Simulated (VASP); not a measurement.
# YNi2Ge2 (I4/mmm) in VASP: single point with PBEsol

Aim: the single point of YNi2Ge2 with PBEsol.

Program: VASP 6.6.1. These are calculated values, not measurements. Logs are shortened: lines on timing, memory, paths and dates and some standing lists are left out, and cuts for length are marked.

**1. The cell of the first run**

The structure is tetragonal, space group I4/mmm (No. 139). The conventional cell has a = 4.010 Å, b = 4.010 Å, c = 9.707 Å, α = 90.00°, β = 90.00°, γ = 90.00°. Y (site symmetry 4/mmm) has 10 Ge at 3.10 to 3.60 Å and 8 Ni at 3.15 Å and 4 Y at 4.01 Å within 4.1 Å. Within 3.2 Å of Ni (site symmetry -4m2) lie 4 Ge at 2.33 Å and 4 Ni at 2.84 Å and 4 Y at 3.15 Å. Ge (site symmetry 4mm) has 4 Ni at 2.33 Å and 1 Ge at 2.50 Å and 4 Y at 3.10 Å within 3.1 Å.

**2. Single point, PBEsol**

The input, INCAR:

```
PREC     = Accurate       # precision mode
ENCUT    = 520            # plane-wave cutoff, eV
EDIFF    = 1E-6           # SCF threshold, eV
ISMEAR   = -1             # smearing method
SIGMA    = 0.05           # smearing width, eV
LREAL    = False          # projectors in reciprocal space
LASPH    = True           # aspherical terms in the spheres
NELM     = 80             # most SCF steps
ALGO     = Normal         # electronic algorithm
ISIF     = 2              # what is computed and relaxed
LWAVE    = False          # write WAVECAR
LCHARG   = False          # write CHGCAR
GGA      = PS             # functional
NBANDS   = 38             # bands
```

The input, KPOINTS:

```
Automatic mesh
0
Gamma
  11 11 11
```

The input, POSCAR:

```
YNi2Ge2
1.0
   -2.0052475217      2.0052475217      4.8534558328
    2.0052475217     -2.0052475217      4.8534558328
    2.0052475217      2.0052475217     -4.8534558328
Y Ni Ge
1 2 2
Direct
    0.0000000000      0.0000000000      0.0000000000
    0.2500000000      0.7500000000      0.5000000000
    0.7500000000      0.2500000000      0.5000000000
    0.6286384217      0.6286384217      0.0000000000
    0.3713615783      0.3713615783      0.0000000000
```

Potentials or basis: VASP PAW PBE potentials, release 64 (Y_sv, Ni, Ge_d).

Run with:

```
> cat potpaw_PBE.64/Y_sv/POTCAR potpaw_PBE.64/Ni/POTCAR potpaw_PBE.64/Ge_d/POTCAR > POTCAR
> mpirun -np 1 vasp_std > vasp.out
```

OUTCAR:

```text
PREC = Accurate
   ENCUT = 520
   EDIFF = 1E-6
   ISMEAR = -1
   LREAL = False
   LASPH = True
   NELM = 80
   ISIF = 2
   GGA = PS

 ion  position               nearest neighbor table
   1  0.000  0.000  0.000-   4 3.10   4 3.10   4 3.10   5 3.10   4 3.10   5 3.10   5 3.10   5 3.10
                             2 3.15   3 3.15   2 3.15   3 3.15   3 3.15   3 3.15   2 3.15   2 3.15
   2  0.250  0.750  0.500-   5 2.33   4 2.33   5 2.33   4 2.33   3 2.84   3 2.84   3 2.84   3 2.84
                             1 3.15   1 3.15   1 3.15   1 3.15
   3  0.750  0.250  0.500-   5 2.33   4 2.33   5 2.33   4 2.33   2 2.84   2 2.84   2 2.84   2 2.84
                             1 3.15   1 3.15   1 3.15   1 3.15
   4  0.629  0.629  0.000-   2 2.33   3 2.33   2 2.33   3 2.33   5 2.50   1 3.10   1 3.10   1 3.10
                             1 3.10   1 3.60
   5  0.371  0.371  0.000-   2 2.33   3 2.33   2 2.33   3 2.33   4 2.50   1 3.10   1 3.10   1 3.10
                             1 3.10   1 3.60

  LATTYP: Found a body centered tetragonal cell.
 ALAT       =     4.0104950434
 C/A-ratio  =     2.4203774249

  Lattice vectors:

 A1 = (  -2.0052475217,   2.0052475217,   4.8534558328)
 A2 = (   2.0052475217,  -2.0052475217,   4.8534558328)
 A3 = (   2.0052475217,   2.0052475217,  -4.8534558328)

Analysis of symmetry for initial positions (statically):
=====================================================================
 Subroutine PRICEL returns:
 Original cell was already a primitive cell.

 Routine SETGRP: Setting up the symmetry group for a
 body centered tetragonal supercell.

 Subroutine GETGRP returns: Found 16 space group operations
 (whereof 16 operations were pure point group operations)
 out of a pool of 16 trial point group operations.

The static configuration has the point symmetry D_4h.

Analysis of symmetry for dynamics (positions and initial velocities):
=====================================================================
 Subroutine PRICEL returns:
 Original cell was already a primitive cell.

 Routine SETGRP: Setting up the symmetry group for a
 body centered tetragonal supercell.

 Subroutine GETGRP returns: Found 16 space group operations
 (whereof 16 operations were pure point group operations)
 out of a pool of 16 trial point group operations.

The dynamic configuration has the point symmetry D_4h.

 Subroutine INISYM returns: Found 16 space group operations
 (whereof 16 operations are pure point group operations),
 and found     1 'primitive' translations

----------------------------------------------------------------------------------------

                                     Primitive cell

  volume of cell :      78.0633

  direct lattice vectors                    reciprocal lattice vectors
    -2.005247522  2.005247522  4.853455833     0.000000000  0.249345776  0.103019378
     2.005247522 -2.005247522  4.853455833     0.249345776  0.000000000  0.103019378
     2.005247522  2.005247522 -4.853455833     0.249345776  0.249345776  0.000000000

  length of vectors
     5.621215951  5.621215951  5.621215951     0.269789378  0.269789378  0.352628179

  position of ions in fractional coordinates (direct lattice)
     0.000000000  0.000000000  0.000000000
     0.250000000  0.750000000  0.500000000
     0.750000000  0.250000000  0.500000000
     0.628638422  0.628638422  0.000000000
     0.371361578  0.371361578  0.000000000

  ion indices of the primitive-cell ions
   primitive index   ion index
                 1           1
                 2           2
                 3           3
                 4           4
                 5           5

----------------------------------------------------------------------------------------

 KPOINTS: Automatic mesh

Automatic generation of k-mesh.
 Grid dimensions read from file:
 generate k-points for:   11   11   11

 Generating k-lattice:

  Cartesian coordinates                     Fractional coordinates (reciprocal lattice)
     0.000000000  0.022667798  0.009365398     0.090909091 -0.000000000  0.000000000
     0.022667798  0.000000000  0.009365398    -0.000000000  0.090909091  0.000000000
     0.022667798  0.022667798  0.000000000     0.000000000  0.000000000  0.090909091

  Length of vectors
     0.024526307  0.024526307  0.032057107

  Shift w.r.t. Gamma in fractional coordinates (k-lattice)
     0.000000000  0.000000000  0.000000000

 Subroutine IBZKPT returns following result:
 ===========================================

 Found    126 irreducible k-points:

 Following reciprocal coordinates:
            Coordinates               Weight
  0.000000  0.000000  0.000000      1.000000
  0.090909 -0.000000  0.000000      8.000000
  0.181818 -0.000000  0.000000      8.000000
  0.272727 -0.000000  0.000000      8.000000
  0.363636  0.000000  0.000000      8.000000
  0.454545  0.000000  0.000000      8.000000
[... 16 lines left out ...]
 -0.272727  0.181818 -0.000000     16.000000
 -0.181818  0.181818  0.000000      4.000000
 [... further k-points ...]
   k-points           NKPTS =    126   k-points in BZ     NKDIM =    126   number of bands    NBANDS=     38
   number of dos      NEDOS =    301   number of ions     NIONS =      5
   total plane-waves  NPLWV =  74088
   dimension x,y,z NGX =    42 NGY =   42 NGZ =   42
   dimension x,y,z NGXF=    84 NGYF=   84 NGZF=   84
   ions per type =               1   2   2
   NGX,Y,Z   is equivalent  to a cutoff of  12.42, 12.42, 12.42 a.u.
   NGXF,Y,Z  is equivalent  to a cutoff of  24.84, 24.84, 24.84 a.u.
 SYSTEM =  unknown system
   PREC   = accura    normal or accurate (medium, high low for compatibility)
   ISTART =      0    job   : 0-new  1-cont  2-samecut
   ICHARG =      2    charge: 1-file 2-atom 10-const
   ISPIN  =      1    spin polarized calculation?
   LNONCOLLINEAR =      F non collinear calculations
   LSORBIT =      F    spin-orbit coupling
   LASPH  =      T    aspherical Exc in radial PAW
   ENCUT  =  520.0 eV  38.22 Ry    6.18 a.u.  10.45 10.45 10.45*2*pi/ulx,y,z
   NELM   =     80;   NELMIN=  2; NELMDL= -5     # of ELM steps
   EDIFF  = 0.1E-05   stopping-criterion for ELM
   LREAL  =      F    real-space projection
   EDIFFG = 0.1E-04   stopping-criterion for IOM
   NSW    =      0    number of steps for IOM
   IBRION =     -1    ionic relax: 0-MD 1-quasi-New 2-CG
   NFREE  =      0    steps in history (QN), initial steepest desc. (CG)
   ISIF   =      2    stress and relaxation
   ISYM   =      2    0-nonsym 1-usesym 2-fastsym
   POTIM  = 0.5000    time-step for ionic-motion
   TEBEG  =    0.0;   TEEND  =   0.0 temperature during run
   PSTRESS=    0.0 pullay stress
   NELECT =      59.0000    total number of electrons
   NUPDOWN=      -1.0000    fix difference up-down
   EMIN   =  10.00;   EMAX   =-10.00  energy-range for DOS
   EFERMI =   0.00;   METHOD = LEGACY
   ISMEAR =    -1;   SIGMA  =   0.05  broadening in eV -4-tet -1-fermi 0-gaus
   EFERMI_NEDOS =   21; number of points for ismear=-14 and -15
   IALGO  =     38    algorithm
   IMIX   =      4    mixing-type and parameters
     AMIX     =   0.40;   BMIX     =  1.00
     AMIX_MAG =   1.60;   BMIX_MAG =  1.00
  volume/ion in A,a.u.               =      15.61       105.36
  Fermi-wavevector in a.u.,A,eV,Ry     =   1.491225  2.818006 30.255979  2.223752
  Thomas-Fermi vector in A             =   2.603907
   LORBIT       =      0    0 simple, 1 ext, 2 COOP (PROOUT), +10 PAW based schemes
   GGA     = PS    functional components
   LHFCALC =     F    Hartree Fock is set to
   AEXX    =    0.0000 exact exchange contribution
   IVDW    =     0    specifies the selected vdW correction
   LEPSILON=     F    determine dielectric tensor
   LRPA    =     F    only Hartree local field effects (RPA)
 non-spin polarized calculation
  energy-cutoff  :      520.00
  volume of cell :       78.06
 maximum number of plane-waves:      2131
 NGX is ok and might be reduce to    42
   NGX = 21   NGY = 21   NGZ = 21

 number of electron      59.0000000 magnetization

 Free energy of the ion-electron system (eV)
  ---------------------------------------------------
  ext. energy  EPLUGINS =         0.00000000
  ---------------------------------------------------
  free energy    TOTEN  =       -32.78036555 eV

  energy without entropy =      -32.75340920  energy(sigma->0) =      -32.76688738

 E-fermi :   7.2520     XC(G=0): -12.0809

 val. band max:        7.2510370329   @ k =   0.2727   0.0909   0.0909
 cond. band min:       7.2548143104   @ k =  -0.2727   0.2727   0.0909
 fundamental gap:      0.0037772775
 Fermi energy:         7.2520304390

 k-point     1 :       0.0000    0.0000    0.0000
  band No.  band energies     occupation
      1     -35.0234      2.00000
      2     -16.9636      2.00000
      3     -16.8932      2.00000
      4     -16.8932      2.00000
      5     -16.8183      2.00000
      6     -16.8148      2.00000
[... 30 lines left out ...]
     37      11.8259      0.00000
     38      12.7316      0.00000

 k-point     2 :       0.0909   -0.0000    0.0000
  band No.  band energies     occupation
      1     -35.0229      2.00000
      2     -16.9638      2.00000
      3     -16.8936      2.00000
      4     -16.8933      2.00000
      5     -16.8183      2.00000
      6     -16.8149      2.00000
[... 30 lines left out ...]
     37      11.9370      0.00000
     38      12.6430      0.00000

 k-point     3 :       0.1818   -0.0000    0.0000
  band No.  band energies     occupation
      1     -35.0216      2.00000
      2     -16.9642      2.00000
      3     -16.8945      2.00000
      4     -16.8935      2.00000
      5     -16.8183      2.00000
      6     -16.8149      2.00000
[... 30 lines left out ...]
     37      12.3669      0.00000
[... 781 lines left out ...]
 k-point    23 :      -0.2727    0.1818   -0.0000
  band No.  band energies     occupation
      1     -35.0182      2.00000
      2     -16.9641      2.00000
      3     -16.8966      2.00000
      4     -16.8945      2.00000
      5     -16.8176      2.00000
      6     -16.8157      2.00000
[... 30 lines left out ...]
     37      12.5289      0.00000
     38      13.2916      0.00000

 k-point    24 :      -0.1818    0.1818    0.0000
  band No.  band energies     occupation
      1     -35.0199      2.00000
      2     -16.9639      2.00000
      3     -16.8954      2.00000
      4     -16.8934      2.00000
      5     -16.8170      2.00000
      6     -16.8166      2.00000
[... 30 lines left out ...]
     37      13.2998      0.00000
     38      13.5963      0.00000

 [... further k-points ...]

------------------------ aborting loop because EDIFF is reached ----------------------------------------

  FORCE on cell =-STRESS in cart. coord.  units (eV):
  Direction    XX          YY          ZZ          XY          YZ          ZX
  --------------------------------------------------------------------------------------
  -------------------------------------------------------------------------------------
  Total        0.0796429      0.0796429      0.0147930      0.0000000      0.0000000      0.0000000
  in kB        1.6345958      1.6345958      0.3036123      0.0000000      0.0000000      0.0000000
  external PRESSURE =       1.1909346 kB  Pullay stress =       0.0000000 kB

 VOLUME and BASIS-vectors are now :
 -----------------------------------------------------------------------------
  energy-cutoff  :      520.00
  volume of cell :       78.06
      direct lattice vectors                 reciprocal lattice vectors
    -2.005247522  2.005247522  4.853455833     0.000000000  0.249345776  0.103019378
     2.005247522 -2.005247522  4.853455833     0.249345776  0.000000000  0.103019378
     2.005247522  2.005247522 -4.853455833     0.249345776  0.249345776  0.000000000

 POSITION                                       TOTAL-FORCE (eV/Angst)
 -----------------------------------------------------------------------------------
      0.00000      0.00000      0.00000        -0.000000     -0.000000      0.000000
      2.00525     -0.00000      2.42673        -0.000000     -0.000000      0.000000
     -0.00000      2.00525      2.42673        -0.000000     -0.000000      0.000000
      0.00000      0.00000      6.10214         0.000000      0.000000     -0.012118
      0.00000      0.00000      3.60477        -0.000000     -0.000000      0.012118
 -----------------------------------------------------------------------------------
    total drift:                               -0.000000     -0.000000      0.000000

  FREE ENERGIE OF THE ION-ELECTRON SYSTEM (eV)
  ---------------------------------------------------
  free  energy   TOTEN  =       -32.7803655515 eV

  energy  without entropy=      -32.7534092030  energy(sigma->0) =      -32.76688738
```

Run time: 5.5 min. Hardware: 1 thread of Intel Xeon 6975P-C (Granite Rapids), shared host; peak memory 0.54 GiB.

Results:

| Property | Result |
| --- | --- |
| Free energy | -32.7804 eV |
| Pressure | 0.1 GPa |
| Largest force | 0.012 eV/Å |
| Band gap on the k mesh | zero (an odd number of electrons rules out a gap without spin polarisation) |

Forces on the atoms (eV/Å):
```
Y    0.000  0.000  0.000
Ni   0.000  0.000  0.000
Ni   0.000  0.000  0.000
Ge   0.000  0.000 -0.012
Ge   0.000  0.000  0.012
```

Levels at points of the mesh, in eV from the Fermi level:
```tsv
k point	band 25	band 26	band 27	band 28	band 29	band 30	band 31	band 32	band 33	band 34
(0.00, 0.00, 0.00)	-1.41	-1.30	-1.26	-1.26	-0.77	-0.38	1.95	1.95	2.97	3.92
```

Caveat: the PAW data sets were made with another functional, which shifts forces and pressure a little. Spin polarisation is off, so any magnetic state and its effect on volume and gap are missing.
